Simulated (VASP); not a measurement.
# SnPt3 under strain, part 3 of 4

Aim: follow the pressure of SnPt3 through compression, expansion and shear. All runs use LDA. Left out of this account: 1 further run (fields: a reference on another mesh). The start is a cell from a database of measured crystal structures.

VASP 6.6.1; LDA; plane waves and PAW (Sn_d, Pt).

Still holding for the runs below: Spin-orbit coupling is off here; with elements this heavy it splits and shifts levels by tenths of an eV or more.

So far, pressure (GPa): step 2 (bands, cell as listed) -2.85; step 3 (cell volume +4.0 %) -10.9; step 4 (cell volume +8.0 %) -17.1; step 5 (bands, sheared, principal strains -1.8, -0.7, +2.5 %) -2.61.

### 6. Bands, volume times 0.96

The cell is compressed evenly, with fractional positions held.

File INCAR:

```
SYSTEM = SnPt3
PREC = Accurate
ENCUT = 400
EDIFF = 1E-06
NELM = 100
ISMEAR = -1
SIGMA = 0.05
LREAL = .FALSE.
ALGO = Normal
GGA = CA
NBANDS = 36
LASPH = .TRUE.
LORBIT = 11
LWAVE = .FALSE.
LCHARG = .FALSE.
KPAR = 4
```

File POSCAR:

```
SnPt3
1.0
    3.9459393189      0.0000000000      0.0000000000
    0.0000000000      3.9459393189      0.0000000000
    0.0000000000      0.0000000000      3.9459393189
Sn Pt
1 3
Direct
    0.0000000000      0.0000000000      0.0000000000
    0.0000000000      0.5000000000      0.5000000000
    0.5000000000      0.0000000000      0.5000000000
    0.5000000000      0.5000000000      0.0000000000
```

File KPOINTS:

```
Automatic mesh
0
Gamma
8 8 8
0 0 0
```

File KPOINTS_OPT:

```
Line mode
16
Line-mode
Reciprocal
  0.00000000   0.00000000   0.00000000 GAMMA
  0.00000000   0.50000000   0.00000000 X

  0.00000000   0.50000000   0.00000000 X
  0.50000000   0.50000000   0.00000000 M

  0.50000000   0.50000000   0.00000000 M
  0.00000000   0.00000000   0.00000000 GAMMA

  0.00000000   0.00000000   0.00000000 GAMMA
  0.50000000   0.50000000   0.50000000 R

  0.50000000   0.50000000   0.50000000 R
  0.00000000   0.50000000   0.00000000 X

  0.50000000   0.50000000   0.00000000 M
  0.50000000   0.50000000   0.50000000 R
```

Potentials, in the order of the species: Sn_d and Pt (LDA family, release 64).

Started as:

```sh
> mpirun -np 4 vasp_std
```

What it wrote:

```text
[... set-up lines as in an earlier step ...]
 entering main loop
       N       E                     dE             d eps       ncg     rms          rms(c)
DAV:   1     0.331290857186E+03    0.33129E+03   -0.17310E+04  2888   0.140E+03
DAV:   2     0.365059102527E+01   -0.32764E+03   -0.30168E+03  2616   0.386E+02
DAV:   3    -0.287389624510E+02   -0.32390E+02   -0.31527E+02  2848   0.996E+01
DAV:   4    -0.296083747674E+02   -0.86941E+00   -0.86819E+00  2904   0.163E+01
DAV:   5    -0.296304338337E+02   -0.22059E-01   -0.22057E-01  3148   0.271E+00    0.215E+01
DAV:   6    -0.287068370042E+02    0.92360E+00   -0.15703E+00  2800   0.785E+00    0.109E+01
DAV:   7    -0.285615782243E+02    0.14526E+00   -0.13381E-01  3404   0.390E+00    0.398E+00
DAV:   8    -0.285467574577E+02    0.14821E-01   -0.19216E-02  3448   0.828E-01    0.346E-01
DAV:   9    -0.285452489721E+02    0.15085E-02   -0.47835E-03  3368   0.716E-01    0.668E-02
DAV:  10    -0.285452536805E+02   -0.47085E-05   -0.14238E-04  3004   0.915E-02    0.201E-02
DAV:  11    -0.285452532130E+02    0.46753E-06   -0.66981E-06  3284   0.198E-02
   1 F= -.28545253E+02 E0= -.28540299E+02  d E =-.990937E-02
 Start KPOINTS_OPT (optional k-point list driver)
k-point batch [1-35\96]
       N       E                     dE             ncg
DAV:   1     0.197022064151E+05   -0.89892E+04     2824
DAV:   2     0.785452443125E+04   -0.11848E+05     2596
DAV:   3     0.668322817525E+04   -0.11713E+04     2768
DAV:   4     0.664930575306E+04   -0.33922E+02     2924
DAV:   5     0.664839896870E+04   -0.90678E+00     3144
DAV:   6     0.664837283020E+04   -0.26139E-01     3100
DAV:   7     0.664837150170E+04   -0.13285E-02     3388
DAV:   8     0.664837147429E+04   -0.27409E-04     2468
DAV:   9     0.664837147307E+04   -0.12123E-05     1804
DAV:  10     0.664837147293E+04   -0.14127E-06     1716
[...]
k-point batch [71-96\96]
       N       E                     dE             ncg
DAV:   1     0.278229516356E+05   -0.19089E+05     2092
DAV:   2     0.191275739049E+05   -0.86954E+04     1964
DAV:   3     0.182486302866E+05   -0.87894E+03     2152
DAV:   4     0.182231095245E+05   -0.25521E+02     2192
DAV:   5     0.182223959421E+05   -0.71358E+00     2492
DAV:   6     0.182223789002E+05   -0.17042E-01     2240
DAV:   7     0.182223779312E+05   -0.96899E-03     2736
DAV:   8     0.182223779139E+05   -0.17320E-04     1764
DAV:   9     0.182223779129E+05   -0.10369E-05     1580
DAV:  10     0.182223779128E+05   -0.87934E-07     1300
```

Elapsed: 15 s, on 4 MPI ranks of Intel Xeon 6975P-C (Granite Rapids), shared host; peak memory 0.73 GiB.

From OUTCAR (step 6):

```text
   ENCUT  =  400.0 eV  29.40 Ry    5.42 a.u.   6.43  6.43  6.43*2*pi/ulx,y,z

   NELECT =      44.0000    total number of electrons

 E-fermi :  12.6020

 k-point     1 :       0.0000    0.0000    0.0000
  band No.  band energies     occupation
    ...
     17      11.1759      2.00000
     18      11.1759      2.00000
     19      11.3042      2.00000
     20      11.3042      2.00000
     21      12.1956      1.99941
     22      12.7726      0.06385
     23      12.7726      0.06385
     24      12.7726      0.06385
     25      15.8328      0.00000
     26      19.2079      0.00000
    ...

  Total        2.9380481      2.9380481      2.9380481      0.0000000     -0.0000000     -0.0000000
  in kB       76.6157883     76.6157883     76.6157883      0.0000000     -0.0000000     -0.0000000
  external PRESSURE =      76.6157883 kB  Pullay stress =       0.0000000 kB

 POSITION                                       TOTAL-FORCE (eV/Angst)
 -----------------------------------------------------------------------------------
      0.00000      0.00000      0.00000         0.000000      0.000000      0.000000
      0.00000      1.97297      1.97297         0.000000      0.000000      0.000000
      1.97297      0.00000      1.97297         0.000000      0.000000      0.000000
      1.97297      1.97297      0.00000         0.000000      0.000000      0.000000
 -----------------------------------------------------------------------------------
    total drift:                               -0.000000      0.000000      0.000000

  FREE ENERGIE OF THE ION-ELECTRON SYSTEM (eV)
  ---------------------------------------------------
  free  energy   TOTEN  =       -28.5452532130 eV

  energy  without entropy=      -28.5353438416  energy(sigma->0) =      -28.54029853

[... 4 parts as in an earlier step ...]

[... 12 further parts left out ...]
```

This step gave:

```
electronic steps        : 11
irreducible k points    : 35
symmetry operations     : 48
free energy (TOTEN)     : -28.55 eV
energy at zero smearing : -28.54 eV
Fermi energy            : 12.60 eV
pressure                : 7.662 GPa
```

Electronic bands along the path, in eV, zero at the Fermi level; # counts the bands kept:

```csv
point,#13,#14,#15,#16,#17,#18,#19,#20
Γ,-1.30,-1.30,-0.41,0.17,0.17,0.17,3.23,6.61
0.47 of the way,-1.64,-1.40,-0.97,0.17,1.35,1.35,3.07,6.45
X,-2.67,-2.53,-1.19,0.17,1.95,4.03,4.03,5.48
0.47 of the way,-2.37,-1.70,-1.60,-0.87,1.20,2.13,4.50,4.92
M,-2.75,-2.23,-2.05,-1.64,0.99,0.99,5.25,7.00
0.47 of the way,-1.87,-1.76,-1.24,-0.79,0.89,2.68,3.26,5.48
Γ,-1.30,-1.30,-0.41,0.17,0.17,0.17,3.23,6.61
0.53 of the way,-2.13,-2.13,-0.93,-0.20,0.95,0.95,3.89,4.73
R,-2.22,-2.22,-0.91,-0.32,-0.32,-0.32,1.08,3.87
0.53 of the way,-2.12,-2.10,-1.71,-0.59,1.58,1.68,2.01,3.76
X,-2.67,-2.53,-1.19,0.17,1.95,4.03,4.03,5.48
jump to M,-2.75,-2.23,-2.05,-1.64,0.99,0.99,5.25,7.00
0.47 of the way,-2.23,-2.12,-1.75,-1.08,0.47,0.47,2.74,4.87
R,-2.22,-2.22,-0.91,-0.32,-0.32,-0.32,1.08,3.87
```

Of the projections kept (Sn, Pt), the largest for each band there; the rest of the weight can lie on other orbitals:

```csv
point,#13,#14,#15,#16,#17,#18,#19,#20
Γ,Pt 0.99,Pt 0.99,Pt 1.00,Pt 1.00,Pt 1.00,Pt 1.00,Sn 0.51,Pt 0.92
X,Pt 0.98,Pt 1.00,Pt 1.00,Pt 1.00,Pt 0.55,Pt 0.52,Pt 0.52,Pt 0.86
M,Pt 0.93,Pt 1.00,Pt 1.00,Pt 0.87,Pt 0.94,Pt 0.94,Pt 0.56,Sn 0.57
Γ,Pt 0.99,Pt 0.99,Pt 1.00,Pt 1.00,Pt 1.00,Pt 1.00,Sn 0.51,Pt 0.92
R,Pt 0.98,Pt 0.98,Pt 1.00,Pt 1.00,Pt 1.00,Pt 1.00,Pt 0.59,Pt 0.96
X,Pt 0.98,Pt 1.00,Pt 1.00,Pt 1.00,Pt 0.55,Pt 0.52,Pt 0.52,Pt 0.86
```

 The pressure is 7.66 GPa.

Between step 2 and this run (cell volume -4.0 %) the value for the pressure moves from -2.85 GPa to 7.66 GPa.

### 7. Bands, volume times 0.92

The cell is scaled evenly once more. A prediction first. A parabola through the 4 pressures of evenly scaled cells so far, P = -2.81 -231.7 t +596 t² GPa with t = ln(V/V₁) and V₁ the volume at scale 1, gives 20.66 GPa at t = -0.0834.

INCAR is that of step 6.

File POSCAR:

```
SnPt3
1.0
    3.8903553049      0.0000000000      0.0000000000
    0.0000000000      3.8903553049      0.0000000000
    0.0000000000      0.0000000000      3.8903553049
Sn Pt
1 3
Direct
    0.0000000000      0.0000000000      0.0000000000
    0.0000000000      0.5000000000      0.5000000000
    0.5000000000      0.0000000000      0.5000000000
    0.5000000000      0.5000000000      0.0000000000
```

KPOINTS is that of step 6.

KPOINTS_OPT is that of step 6.

Started as:

```sh
> mpirun -np 4 vasp_std
```

What it wrote:

```text
[... set-up lines as in an earlier step ...]
 entering main loop
       N       E                     dE             d eps       ncg     rms          rms(c)
DAV:   1     0.337861365235E+03    0.33786E+03   -0.17047E+04  2836   0.144E+03
DAV:   2     0.501756804234E+01   -0.33284E+03   -0.30711E+03  2632   0.395E+02
DAV:   3    -0.284941627289E+02   -0.33512E+02   -0.32595E+02  2780   0.102E+02
DAV:   4    -0.293881363715E+02   -0.89397E+00   -0.89263E+00  2960   0.166E+01
DAV:   5    -0.294099161796E+02   -0.21780E-01   -0.21778E-01  3088   0.271E+00    0.244E+01
DAV:   6    -0.284965913637E+02    0.91332E+00   -0.14208E+00  2800   0.757E+00    0.125E+01
DAV:   7    -0.283333910693E+02    0.16320E+00   -0.14814E-01  3436   0.411E+00    0.402E+00
DAV:   8    -0.283191741010E+02    0.14217E-01   -0.15226E-02  3520   0.745E-01    0.303E-01
DAV:   9    -0.283178268787E+02    0.13472E-02   -0.41951E-03  3384   0.707E-01    0.680E-02
DAV:  10    -0.283178307891E+02   -0.39104E-05   -0.13686E-04  3136   0.946E-02    0.200E-02
DAV:  11    -0.283178307114E+02    0.77612E-07   -0.59227E-06  3220   0.187E-02
   1 F= -.28317831E+02 E0= -.28312925E+02  d E =-.981077E-02
 Start KPOINTS_OPT (optional k-point list driver)
k-point batch [1-35\96]
       N       E                     dE             ncg
DAV:   1     0.204826679099E+05   -0.10054E+05     2880
DAV:   2     0.878882911935E+04   -0.11694E+05     2608
DAV:   3     0.766083951297E+04   -0.11280E+04     2744
DAV:   4     0.763005955333E+04   -0.30780E+02     2920
DAV:   5     0.762923284070E+04   -0.82671E+00     3088
DAV:   6     0.762920528472E+04   -0.27556E-01     3012
DAV:   7     0.762920363254E+04   -0.16522E-02     3392
DAV:   8     0.762920358514E+04   -0.47396E-04     2588
DAV:   9     0.762920358270E+04   -0.24413E-05     1944
DAV:  10     0.762920358250E+04   -0.20077E-06     1696
[...]
k-point batch [71-96\96]
       N       E                     dE             ncg
DAV:   1     0.287091373129E+05   -0.19078E+05     2116
DAV:   2     0.201107105696E+05   -0.85984E+04     1908
DAV:   3     0.192654961580E+05   -0.84521E+03     2160
DAV:   4     0.192417470818E+05   -0.23749E+02     2228
DAV:   5     0.192411020021E+05   -0.64508E+00     2320
DAV:   6     0.192410775116E+05   -0.24491E-01     2308
DAV:   7     0.192410760784E+05   -0.14332E-02     2540
DAV:   8     0.192410760452E+05   -0.33170E-04     1952
DAV:   9     0.192410760435E+05   -0.17743E-05     1580
DAV:  10     0.192410760433E+05   -0.13388E-06     1336
```

It took 14 s on 4 MPI ranks; peak memory 0.74 GiB; 56 s of CPU time.

OUTCAR, selected parts (step 7):

```text
   ENCUT  =  400.0 eV  29.40 Ry    5.42 a.u.   6.34  6.34  6.34*2*pi/ulx,y,z

   NELECT =      44.0000    total number of electrons

 E-fermi :  13.4692

 k-point     1 :       0.0000    0.0000    0.0000
  band No.  band energies     occupation
    ...
     17      11.8819      2.00000
     18      11.8819      2.00000
     19      12.0947      2.00000
     20      12.0947      2.00000
     21      13.0546      1.99950
     22      13.6744      0.03249
     23      13.6744      0.03249
     24      13.6744      0.03249
     25      17.0746      0.00000
     26      20.4266      0.00000
    ...

  Total        7.7867253      7.7867253      7.7867253      0.0000000      0.0000000     -0.0000000
  in kB      211.8837430    211.8837430    211.8837430      0.0000000      0.0000000     -0.0000000
  external PRESSURE =     211.8837430 kB  Pullay stress =       0.0000000 kB

 POSITION                                       TOTAL-FORCE (eV/Angst)
 -----------------------------------------------------------------------------------
      0.00000      0.00000      0.00000         0.000000      0.000000      0.000000
      0.00000      1.94518      1.94518         0.000000      0.000000      0.000000
      1.94518      0.00000      1.94518         0.000000      0.000000      0.000000
      1.94518      1.94518      0.00000         0.000000      0.000000      0.000000
 -----------------------------------------------------------------------------------
    total drift:                                0.000000      0.000000      0.000000

  FREE ENERGIE OF THE ION-ELECTRON SYSTEM (eV)
  ---------------------------------------------------
  free  energy   TOTEN  =       -28.3178307114 eV

  energy  without entropy=      -28.3080199395  energy(sigma->0) =      -28.31292533

[... 4 parts as in an earlier step ...]

[... 12 further parts left out ...]
```

This step gave:

```yaml
free_energy_toten: -28.32 eV
energy_at_zero_smearing: -28.31 eV
fermi_energy: 13.47 eV
pressure: 21.19 GPa
```

Electronic bands along the path, in eV, zero at the Fermi level; # counts the bands kept:

```csv
point,#13,#14,#15,#16,#17,#18,#19,#20
Γ,-1.37,-1.37,-0.41,0.21,0.21,0.21,3.61,6.96
0.47 of the way,-1.75,-1.49,-1.03,0.21,1.37,1.37,3.30,6.77
X,-2.85,-2.71,-1.26,0.21,2.11,4.16,4.16,5.59
0.53 of the way,-2.50,-1.85,-1.72,-1.17,1.20,1.85,4.76,5.36
M,-2.91,-2.38,-2.20,-1.73,1.07,1.07,5.41,7.32
0.47 of the way,-1.98,-1.89,-1.31,-0.83,0.95,2.78,3.36,5.68
Γ,-1.37,-1.37,-0.41,0.21,0.21,0.21,3.61,6.96
0.47 of the way,-2.20,-2.20,-0.95,-0.16,1.12,1.12,4.56,5.30
R,-2.36,-2.36,-1.09,-0.32,-0.32,-0.32,1.30,4.12
0.53 of the way,-2.26,-2.25,-1.82,-0.62,1.62,1.83,2.04,3.96
X,-2.85,-2.71,-1.26,0.21,2.11,4.16,4.16,5.59
jump to M,-2.91,-2.38,-2.20,-1.73,1.07,1.07,5.41,7.32
0.47 of the way,-2.37,-2.26,-1.85,-1.15,0.50,0.50,2.94,5.10
R,-2.36,-2.36,-1.09,-0.32,-0.32,-0.32,1.30,4.12
```

Of the projections kept (Sn, Pt), the largest for each band there; the rest of the weight can lie on other orbitals:

```csv
point,#13,#14,#15,#16,#17,#18,#19,#20
Γ,Pt 0.99,Pt 0.99,Pt 1.00,Pt 1.00,Pt 1.00,Pt 1.00,Sn 0.52,Pt 0.91
X,Pt 0.98,Pt 1.00,Pt 1.00,Pt 1.00,Pt 0.54,Pt 0.52,Pt 0.52,Pt 0.86
M,Pt 0.92,Pt 1.00,Pt 1.00,Pt 0.87,Pt 0.93,Pt 0.93,Pt 0.55,Sn 0.57
Γ,Pt 0.99,Pt 0.99,Pt 1.00,Pt 1.00,Pt 1.00,Pt 1.00,Sn 0.52,Pt 0.91
R,Pt 0.97,Pt 0.97,Pt 1.00,Pt 1.00,Pt 1.00,Pt 1.00,Pt 0.58,Pt 0.95
X,Pt 0.98,Pt 1.00,Pt 1.00,Pt 1.00,Pt 0.54,Pt 0.52,Pt 0.52,Pt 0.86
```

 The pressure is 21.19 GPa. The parabola predicted 20.66 GPa, -0.53 GPa off.

(Part 3 of 4 ends here.)

[Lines on the potential files, build, host, timing and source positions are cut from VASP's logs without a mark.]

[Logs are printed without paths, hosts, clocks, repeated set-up lines and the standing remarks that a program may print on its own settings, such as how far it seeks lower states.]

[Hosts, paths, dates, database ids (printed as entryN), source tags and the programs' standing remarks are cut or masked in the printed files.]

[A measured line is paired with the nearest computed mode of its activity, which favours agreement.]

[In band tables of VASP the shares of atoms and orbitals are scaled to a sum of 1 inside the atoms' spheres.]
